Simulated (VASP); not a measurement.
# AlPd (F-43m) in VASP: a series of runs

AlPd is run at these levels: PBE; tasks: single point.

All numbers are computed with VASP 6.6.1; they aren't measurements. Logs are shortened: lines on timing, memory, paths and dates and some standing lists are left out, and cuts for length are marked.

## Step 1: The cell of the first run

It takes space group F-43m (No. 216, cubic). Conventional cell: a = 5.319 Å, b = 5.319 Å, c = 5.319 Å, α = 90.00°, β = 90.00°, γ = 90.00°. Within 3.0 Å of Al (site symmetry -43m) lie 4 Pd at 2.30 Å. Within 3.0 Å of Pd (site symmetry -43m) lie 4 Al at 2.30 Å.

The cell was built from a structure type or drawn by symmetry, and may not be a known phase.

## Step 2: Single point, PBE

Contents of INCAR:

```
SYSTEM = AlPd
ALGO = Normal
EDIFF = 1E-6
ENCUT = 500
GGA = PE
GGA_COMPAT = .False.
ISIF = 2
ISMEAR = 0
LASPH = .True.
LCHARG = .True.
LELF = .True.
LREAL = .False.
LVHAR = .True.
LWAVE = .False.
NBANDS = 14
NELM = 120
PREC = Accurate
SIGMA = 0.1
```

Contents of KPOINTS:

```
k-points
0
Gamma
  6 6 6
  0 0 0
```

Contents of POSCAR:

```
AlPd
1.0
    0.0000000000      2.6594424900      2.6594424900
    2.6594424900      0.0000000000      2.6594424900
    2.6594424900      2.6594424900      0.0000000000
Al Pd
1 1
Direct
    0.7500000000      0.7500000000      0.7500000000
    0.0000000000      0.0000000000      0.0000000000
```

Potentials or basis: VASP PAW PBE potentials, release 64 (Al, Pd).

On the command line:

```console
$ cat potpaw_PBE.64/Al/POTCAR potpaw_PBE.64/Pd/POTCAR > POTCAR
$ mpirun -np 1 vasp_std > vasp.out
```

OUTCAR:

```text
SYSTEM = AlPd
   EDIFF = 1E-6
   ENCUT = 500
   GGA = PE
   ISIF = 2
   ISMEAR = 0
   LASPH = .True.
   LREAL = .False.
   NELM = 120
   PREC = Accurate

 ion  position               nearest neighbor table
   1  0.750  0.750  0.750-   2 2.30   2 2.30   2 2.30   2 2.30
   2  0.000  0.000  0.000-   1 2.30   1 2.30   1 2.30   1 2.30

  LATTYP: Found a face centered cubic cell.
 ALAT       =     5.3188849800

  Lattice vectors:

 A1 = (   0.0000000000,   2.6594424900,   2.6594424900)
 A2 = (   2.6594424900,   0.0000000000,   2.6594424900)
 A3 = (   2.6594424900,   2.6594424900,   0.0000000000)

Analysis of symmetry for initial positions (statically):
=====================================================================
 Subroutine PRICEL returns:
 Original cell was already a primitive cell.

 Routine SETGRP: Setting up the symmetry group for a
 face centered cubic supercell.

 Subroutine GETGRP returns: Found 24 space group operations
 (whereof 24 operations were pure point group operations)
 out of a pool of 48 trial point group operations.

The static configuration has the point symmetry T_d .

Analysis of symmetry for dynamics (positions and initial velocities):
=====================================================================
 Subroutine PRICEL returns:
 Original cell was already a primitive cell.

 Routine SETGRP: Setting up the symmetry group for a
 face centered cubic supercell.

 Subroutine GETGRP returns: Found 24 space group operations
 (whereof 24 operations were pure point group operations)
 out of a pool of 48 trial point group operations.

The dynamic configuration has the point symmetry T_d .

 Subroutine INISYM returns: Found 24 space group operations
 (whereof 24 operations are pure point group operations),
 and found     1 'primitive' translations

----------------------------------------------------------------------------------------

                                     Primitive cell

  volume of cell :      37.6185

  direct lattice vectors                    reciprocal lattice vectors
     0.000000000  2.659442490  2.659442490    -0.188009330  0.188009330  0.188009330
     2.659442490  0.000000000  2.659442490     0.188009330 -0.188009330  0.188009330
     2.659442490  2.659442490  0.000000000     0.188009330  0.188009330 -0.188009330

  length of vectors
     3.761019638  3.761019638  3.761019638     0.325641711  0.325641711  0.325641711

  position of ions in fractional coordinates (direct lattice)
     0.750000000  0.750000000  0.750000000
     0.000000000  0.000000000  0.000000000

  ion indices of the primitive-cell ions
   primitive index   ion index
                 1           1
                 2           2

----------------------------------------------------------------------------------------

 KPOINTS: k-points

Automatic generation of k-mesh.
 Grid dimensions read from file:
 generate k-points for:    6    6    6

 Generating k-lattice:

  Cartesian coordinates                     Fractional coordinates (reciprocal lattice)
    -0.031334888  0.031334888  0.031334888     0.166666667  0.000000000  0.000000000
     0.031334888 -0.031334888  0.031334888     0.000000000  0.166666667  0.000000000
     0.031334888  0.031334888 -0.031334888     0.000000000  0.000000000  0.166666667

  Length of vectors
     0.054273619  0.054273619  0.054273619

  Shift w.r.t. Gamma in fractional coordinates (k-lattice)
     0.000000000  0.000000000  0.000000000

 Subroutine IBZKPT returns following result:
 ===========================================

 Found     16 irreducible k-points:

 Following reciprocal coordinates:
            Coordinates               Weight
  0.000000  0.000000  0.000000      1.000000
  0.166667  0.000000  0.000000      8.000000
  0.333333  0.000000  0.000000      8.000000
  0.500000  0.000000  0.000000      4.000000
  0.166667  0.166667  0.000000      6.000000
  0.333333  0.166667  0.000000     24.000000
[... 8 lines left out ...]
 -0.333333  0.333333  0.166667     24.000000
 -0.333333  0.500000  0.166667     12.000000
   k-points           NKPTS =     16   k-points in BZ     NKDIM =     16   number of bands    NBANDS=     14
   number of dos      NEDOS =    301   number of ions     NIONS =      2
   total plane-waves  NPLWV =  21952
   dimension x,y,z NGX =    28 NGY =   28 NGZ =   28
   dimension x,y,z NGXF=    56 NGYF=   56 NGZF=   56
   ions per type =               1   1
   NGX,Y,Z   is equivalent  to a cutoff of  12.38, 12.38, 12.38 a.u.
   NGXF,Y,Z  is equivalent  to a cutoff of  24.75, 24.75, 24.75 a.u.
 SYSTEM =  AlPd
   PREC   = accura    normal or accurate (medium, high low for compatibility)
   ISTART =      0    job   : 0-new  1-cont  2-samecut
   ICHARG =      2    charge: 1-file 2-atom 10-const
   ISPIN  =      1    spin polarized calculation?
   LNONCOLLINEAR =      F non collinear calculations
   LSORBIT =      F    spin-orbit coupling
   LASPH  =      T    aspherical Exc in radial PAW
   ENCUT  =  500.0 eV  36.75 Ry    6.06 a.u.   6.86  6.86  6.86*2*pi/ulx,y,z
   NELM   =    120;   NELMIN=  2; NELMDL= -5     # of ELM steps
   EDIFF  = 0.1E-05   stopping-criterion for ELM
   LREAL  =      F    real-space projection
   EDIFFG = 0.1E-04   stopping-criterion for IOM
   NSW    =      0    number of steps for IOM
   IBRION =     -1    ionic relax: 0-MD 1-quasi-New 2-CG
   NFREE  =      0    steps in history (QN), initial steepest desc. (CG)
   ISIF   =      2    stress and relaxation
   ISYM   =      2    0-nonsym 1-usesym 2-fastsym
   POTIM  = 0.5000    time-step for ionic-motion
   TEBEG  =    0.0;   TEEND  =   0.0 temperature during run
   PSTRESS=    0.0 pullay stress
   NELECT =      13.0000    total number of electrons
   NUPDOWN=      -1.0000    fix difference up-down
   EMIN   =  10.00;   EMAX   =-10.00  energy-range for DOS
   EFERMI =   0.00;   METHOD = LEGACY
   ISMEAR =     0;   SIGMA  =   0.10  broadening in eV -4-tet -1-fermi 0-gaus
   EFERMI_NEDOS =   21; number of points for ismear=-14 and -15
   IALGO  =     38    algorithm
   IMIX   =      4    mixing-type and parameters
     AMIX     =   0.40;   BMIX     =  1.00
     AMIX_MAG =   1.60;   BMIX_MAG =  1.00
  volume/ion in A,a.u.               =      18.81       126.93
  Fermi-wavevector in a.u.,A,eV,Ry     =   1.148829  2.170972 17.957075  1.319808
  Thomas-Fermi vector in A             =   2.285502
   LORBIT       =      0    0 simple, 1 ext, 2 COOP (PROOUT), +10 PAW based schemes
   GGA     = PE    functional components
   LHFCALC =     F    Hartree Fock is set to
   AEXX    =    0.0000 exact exchange contribution
   IVDW    =     0    specifies the selected vdW correction
   LEPSILON=     F    determine dielectric tensor
   LRPA    =     F    only Hartree local field effects (RPA)
 non-spin polarized calculation
 Gauss-broadening in eV      SIGMA  =   0.10
  energy-cutoff  :      500.00
  volume of cell :       37.62
 maximum number of plane-waves:       982
   NGX = 13   NGY = 13   NGZ = 13

 number of electron      13.0000002 magnetization

 Free energy of the ion-electron system (eV)
  ---------------------------------------------------
  ext. energy  EPLUGINS =         0.00000000
  ---------------------------------------------------
  free energy    TOTEN  =        -8.84226153 eV

  energy without entropy =       -8.83380561  energy(sigma->0) =       -8.83803357

 E-fermi :   6.5337     XC(G=0): -10.4072

 val. band max:        6.4677058163   @ k =  -0.3333   0.3333   0.0000
 cond. band min:       6.5672153795   @ k =   0.5000   0.3333   0.0000
 fundamental gap:      0.0995095632
 Fermi energy:         6.5337351998

 k-point     1 :       0.0000    0.0000    0.0000
  band No.  band energies     occupation
      1      -1.6206      2.00000
      2       2.3235      2.00000
      3       2.3235      2.00000
      4       2.3235      2.00000
      5       3.2831      2.00000
      6       3.2831      2.00000
      7      14.3205      0.00000
      8      14.3205      0.00000
      9      14.3205      0.00000
     10      15.3761      0.00000
     11      15.3761      0.00000
     12      15.3761      0.00000
     13      16.1880      0.00000
     14      19.7702      0.00000

 k-point     2 :       0.1667    0.0000    0.0000
  band No.  band energies     occupation
      1      -1.1892      2.00000
      2       2.2723      2.00000
      3       2.4211      2.00000
      4       2.4211      2.00000
      5       3.2644      2.00000
      6       3.2644      2.00000
      7      10.9563      0.00000
      8      13.4842      0.00000
      9      13.4842      0.00000
     10      15.5132      0.00000
     11      16.0979      0.00000
     12      16.0979      0.00000
     13      17.4196      0.00000
     14      19.3426      0.00000

 k-point     3 :       0.3333    0.0000    0.0000
  band No.  band energies     occupation
      1      -0.1373      2.00000
      2       2.4201      2.00000
      3       2.5180      2.00000
      4       2.5180      2.00000
      5       3.3704      2.00000
      6       3.3704      2.00000
      7       7.1648      0.00000
      8      12.3934      0.00000
      9      12.3934      0.00000
     10      14.8419      0.00000
     11      16.0988      0.00000
     12      16.0988      0.00000
     13      18.1480      0.00000
     14      20.2531      0.00000
[... 188 lines left out ...]
 k-point    15 :      -0.3333    0.3333    0.1667
  band No.  band energies     occupation
      1       0.9932      2.00000
      2       2.2645      2.00000
      3       2.6073      2.00000
      4       3.1129      2.00000
      5       3.3521      2.00000
      6       4.8520      2.00000
      7       5.5618      2.00000
      8       8.0479      0.00000
      9       9.2698      0.00000
     10      15.1223      0.00000
     11      16.6038      0.00000
     12      18.1807      0.00000
     13      18.8512      0.00000
     14      21.6759      0.00000

 k-point    16 :      -0.3333    0.5000    0.1667
  band No.  band energies     occupation
      1       1.1363      2.00000
      2       1.9842      2.00000
      3       2.8145      2.00000
      4       3.2934      2.00000
      5       3.4380      2.00000
      6       5.5569      2.00000
      7       5.5867      2.00000
      8       7.4362      0.00000
      9       8.1490      0.00000
     10      15.0930      0.00000
     11      15.4066      0.00000
     12      18.5018      0.00000
     13      19.5153      0.00000
     14      23.2909      0.00000

------------------------ aborting loop because EDIFF is reached ----------------------------------------

  FORCE on cell =-STRESS in cart. coord.  units (eV):
  Direction    XX          YY          ZZ          XY          YZ          ZX
  --------------------------------------------------------------------------------------
  -------------------------------------------------------------------------------------
  Total        3.6849613      3.6849613      3.6849613      0.0000000      0.0000000     -0.0000000
  in kB      156.9429124    156.9429124    156.9429124      0.0000000      0.0000000     -0.0000000
  external PRESSURE =     156.9429124 kB  Pullay stress =       0.0000000 kB

 VOLUME and BASIS-vectors are now :
 -----------------------------------------------------------------------------
  energy-cutoff  :      500.00
  volume of cell :       37.62
      direct lattice vectors                 reciprocal lattice vectors
     0.000000000  2.659442490  2.659442490    -0.188009330  0.188009330  0.188009330
     2.659442490  0.000000000  2.659442490     0.188009330 -0.188009330  0.188009330
     2.659442490  2.659442490  0.000000000     0.188009330  0.188009330 -0.188009330

 POSITION                                       TOTAL-FORCE (eV/Angst)
 -----------------------------------------------------------------------------------
      3.98916      3.98916      3.98916         0.000000      0.000000      0.000000
      0.00000      0.00000      0.00000        -0.000000     -0.000000     -0.000000
 -----------------------------------------------------------------------------------
    total drift:                                0.000000      0.000000      0.000000

  FREE ENERGIE OF THE ION-ELECTRON SYSTEM (eV)
  ---------------------------------------------------
  free  energy   TOTEN  =        -8.8422615348 eV

  energy  without entropy=       -8.8338056135  energy(sigma->0) =       -8.83803357
```

Run time: 9.1 s. Hardware: 1 thread of Intel Xeon 6975P-C, shared host; peak memory 0.15 GiB.

Results:

| Item | Value |
| --- | --- |
| Free energy | -8.8423 eV |
| Pressure | 15.7 GPa |
| Band gap on the k mesh | zero (an odd number of electrons rules out a gap without spin polarisation) |

Caveat: the cell stands under pressure.

## Step 3: Single point, PBE

This run uses another cell than the first one, of 22.08 Å³/atom.

Contents of INCAR:

```
SYSTEM = AlPd
  PREC = Accurate
  ENCUT = 500
  EDIFF = 1E-6
  ISMEAR = 0
  SIGMA = 0.1
  LREAL = .FALSE.
  LASPH = .TRUE.
  NELM = 120
  ALGO = Normal
  ISIF = 2
  LWAVE = .FALSE.
  LCHARG = .FALSE.
  GGA = PE
  NBANDS = 14
  GGA_COMPAT = .FALSE.
```

Contents of KPOINTS:

```
regular mesh
0
G
  6 6 6
  0 0 0
```

Contents of POSCAR:

```
AlPd
1.0
    0.0000000000      2.8052460037      2.8052460037
    2.8052460037      0.0000000000      2.8052460037
    2.8052460037      2.8052460037      0.0000000000
Al Pd
1 1
Direct
    0.7500000000      0.7500000000      0.7500000000
    0.0000000000      0.0000000000      0.0000000000
```

Potentials or basis: VASP PAW PBE potentials, release 64 (Al, Pd).

On the command line:

```console
$ cat potpaw_PBE.64/Al/POTCAR potpaw_PBE.64/Pd/POTCAR > POTCAR
$ mpirun -np 1 vasp_std > vasp.out
```

It took 10 s on 1 thread of Intel Xeon 6975P-C, shared host; peak memory 0.17 GiB.

Results (log left out):

- Free energy: -9.1227 eV
- Pressure: 0.1 GPa
- Band gap on the k mesh: zero (an odd number of electrons rules out a gap without spin polarisation)

Levels at points of the mesh, in eV from the Fermi level:
```
           k point  band 3  band 4  band 5  band 6  band 7  band 8  band 9  band 10
(0.00, 0.00, 0.00)   -3.51   -3.51   -2.68   -2.68    7.37    7.37    7.37     7.56
(0.50, 0.00, 0.00)   -3.34   -2.59   -2.52   -2.52   -1.62    4.79    4.79     7.38
(0.50, 0.50, 0.00)   -2.70   -2.70   -2.36   -1.76   -0.67    1.97    1.97     5.94
```

The gap in the log of VASP goes by the Fermi energy; the results here count the filled bands.